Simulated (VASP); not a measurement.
# GaPO4: NMR shieldings

What are the shielding tensors of GaPO4? The cell has space group P3_121. The start is a cell from a database of measured crystal structures.

Main program and level: VASP 6.6.1; LDA; plane waves and PAW (Ga_d, P, O), in the first sound run; inputs show where later runs differ.

Report form: the programs' logs are mostly left out.

**1. The starting structure**

Symmetry: P3_121, No. 152, trigonal system. The conventional cell has a = 4.899 Å, b = 4.899 Å, c = 11.034 Å, α = 90.00°, β = 90.00°, γ = 120.00°. Ga has 4 O at 1.81 to 1.82 Å nearest. Nearest to P lie 4 O at 1.52 to 1.53 Å. Nearest to O lie 1 P at 1.52 Å and 1 Ga at 1.82 Å. Nearest to O lie 1 P at 1.53 Å and 1 Ga at 1.81 Å. Farther neighbours and most contacts between anions are not listed.

**2. Ground state**

The next steps need an insulator, so the gap is checked first.

Contents of INCAR:

```
SYSTEM = GaPO4
PREC = Accurate
ENCUT = 520
EDIFF = 1E-07
NELM = 100
ISMEAR = 0
SIGMA = 0.01
LREAL = .FALSE.
ALGO = Normal
GGA = CA
NBANDS = 81
LORBIT = 11
LWAVE = .FALSE.
LCHARG = .FALSE.
KPAR = 4
NCORE = 2
```

Contents of POSCAR:

```
GaPO4
1.0
    4.8990000000      0.0000000000      0.0000000000
   -2.4495000000      4.2426584531      0.0000000000
    0.0000000000      0.0000000000     11.0340000000
Ga P O
3 3 12
Direct
    0.5435000000      0.5435000000      0.0000000000
    0.0000000000      0.4565000000      0.6666666667
    0.4565000000      0.0000000000      0.3333333333
    0.5442000000      0.5442000000      0.5000000000
    0.0000000000      0.4558000000      0.1666666667
    0.4558000000      0.0000000000      0.8333333333
    0.5913000000      0.8627000000      0.4610333333
    0.1373000000      0.7286000000      0.7943666667
    0.2714000000      0.4087000000      0.1277000000
    0.8627000000      0.5913000000      0.5389666667
    0.7286000000      0.1373000000      0.2056333333
    0.4087000000      0.2714000000      0.8723000000
    0.5931000000      0.9100000000      0.9405333333
    0.0900000000      0.6831000000      0.2738666667
    0.3169000000      0.4069000000      0.6072000000
    0.9100000000      0.5931000000      0.0594666667
    0.6831000000      0.0900000000      0.7261333333
    0.4069000000      0.3169000000      0.3928000000
```

Contents of KPOINTS:

```
Automatic mesh
0
Gamma
5 5 2
0 0 0
```

PAW data sets: Ga_d, P and O (PBE family, release 64).

Started as:

```bash
> mpirun -np 8 vasp_std
```

Wall time 29 s (8 MPI ranks of AMD EPYC 9R45, shared host); peak memory 1.9 GiB.

The gap is read on the k-mesh alone, so it is an upper bound where the band edges lie off the mesh. The PAW data sets were made with PBE, though LDA sets exist; this is a small mismatch.

This step gave:

| Quantity | Value |
| --- | --- |
| free energy (TOTEN) | -136.3753 eV |
| Fermi energy | 0.5947 eV |
| pressure | 0.4813 GPa |
| gap on the k-mesh | 4.656 eV |
| least direct gap on the k-mesh | 4.757 eV |

The cell has a gap of 4.66 eV on this mesh. Spin-orbit coupling is left out, which can shift or reorder these edges. Forces of up to 0.71 eV/Å remain in these settings, with PBE data sets under LDA.

**3. Shielding tensors**

This step: chemical shifts by linear response (GIPAW), LDA; plane waves and PAW (Ga_d, P, O) (VASP 6.6.1).

LCHIMAG computes the induced currents by linear response. It needs tightly converged orbitals and a cutoff well above the default; LEFG adds the field gradients at no cost.

Contents of INCAR:

```
SYSTEM = GaPO4
PREC = Accurate
ENCUT = 520
EDIFF = 1E-08
NELM = 100
ISMEAR = 0
SIGMA = 0.01
LREAL = Auto
ALGO = Normal
GGA = CA
NBANDS = 81
LWAVE = .FALSE.
LCHARG = .FALSE.
KPAR = 4
LCHIMAG = .TRUE.
LEFG = .TRUE.
DQ = 0.001
ICHIBARE = 1
LNMR_SYM_RED = .TRUE.
```

POSCAR is that of step 2.

Contents of KPOINTS:

```
Automatic mesh
0
Gamma
4 4 2
0 0 0
```

The projector-augmented-wave data sets are Ga_d, P and O (LDA family, release 64).

Started as:

```bash
> mpirun -np 8 vasp_std
```

Wall time 24 min (8 MPI ranks); peak memory 5.5 GiB.

The atoms bear forces, and field gradients depend strongly on their positions.

A gap read on the k-mesh alone can miss the band edges.

Numbers from this step:

```
free energy (TOTEN)            : -136.4513 eV
Fermi energy                   : 0.6508 eV
pressure                       : -0.4326 GPa
gap on the k-mesh              : 4.657 eV
least direct gap on the k-mesh : 4.754 eV
```

Valence and core; the G = 0 term is that of a spherical sample. NMR shielding, by row:

```csv
atom,isotropic shielding (ppm),span (ppm),skew,isotropic shielding without the G = 0 term (ppm)
Ga1,1552,33.44,0.1887,1543
Ga2,1552,33.44,0.1887,1543
Ga3,1552,33.43,0.1864,1543
P4,297.1,18.12,0.0872,288.2
P5,297.1,18.12,0.0872,288.2
P6,297.1,18.11,0.0875,288.2
O7,183,78.62,0.7514,174.1
O8,183,78.61,0.7512,174.1
O9,183,78.61,0.7514,174.1
O10,183,78.61,0.7514,174.1
O11,183,78.62,0.7514,174.1
O12,183,78.61,0.7512,174.1
O13,183.1,68.05,0.7857,174.2
O14,183.1,68.03,0.7851,174.2
O15,183.1,68.07,0.7849,174.2
O16,183.1,68.07,0.7849,174.2
O17,183.1,68.05,0.7857,174.2
O18,183.1,68.03,0.7851,174.2
```

Ordered as |Vzz| ≥ |Vxx| ≥ |Vyy|, the program's way. Electric field gradients, by row:

```csv
atom,Vxx (V/Å²),Vyy (V/Å²),Vzz (V/Å²),asymmetry
Ga1,-20.04,-7.549,27.58,0.453
Ga2,-20.03,-7.548,27.58,0.453
Ga3,-20.03,-7.548,27.58,0.453
P4,3.461,3.022,-6.483,0.068
P5,3.46,3.022,-6.483,0.068
P6,3.46,3.022,-6.483,0.068
O7,-69.92,-36.51,106.4,0.314
O8,-69.92,-36.51,106.4,0.314
O9,-69.92,-36.51,106.4,0.314
O10,-69.92,-36.51,106.4,0.314
O11,-69.92,-36.51,106.4,0.314
O12,-69.92,-36.51,106.4,0.314
O13,-76.87,-32.42,109.3,0.407
O14,-76.87,-32.42,109.3,0.407
O15,-76.87,-32.42,109.3,0.407
O16,-76.87,-32.42,109.3,0.407
O17,-76.87,-32.42,109.3,0.407
O18,-76.87,-32.42,109.3,0.407
```

**4. Outcome**

```json
{
  "Ga, isotropic shielding": "1551.6 ppm",
  "P, isotropic shielding": "297.1 ppm",
  "O, isotropic shielding": "183, 183.1 ppm"
}
```

What this shows: At LDA the isotropic shieldings are Ga 1551.6 ppm; P 297.1 ppm; O 183, 183.1 ppm. The widest tensor is that of O7, with a span (largest less smallest principal value) of 78.6 ppm. The largest field gradient is Vzz = 109 V/Å² at O13. Shifts were not obtained, since a shift is the shielding of a reference compound, computed alike, less these values; differences between sites of one element need no reference, and the more shielded site has the lower shift. The G = 0 term is the part set by the sample's shape, taken here for a sphere. No finer mesh was run, so convergence in it isn't shown. The cell has space group P3_121. The atoms weren't relaxed and carry forces of up to 0.43 eV/Å at LDA in the first shielding run, so the numbers belong to the given coordinates, and a relaxation would change them.

[Lines on the potential files, build, host, timing and source positions are cut from VASP's logs without a mark.]

[Logs are printed without paths, hosts, clocks, repeated set-up lines and the standing remarks that a program may print on its own settings, such as how far it seeks lower states.]

[Hosts, paths, dates, database ids (printed as entryN), source tags and the programs' standing remarks are cut or masked in the printed files.]
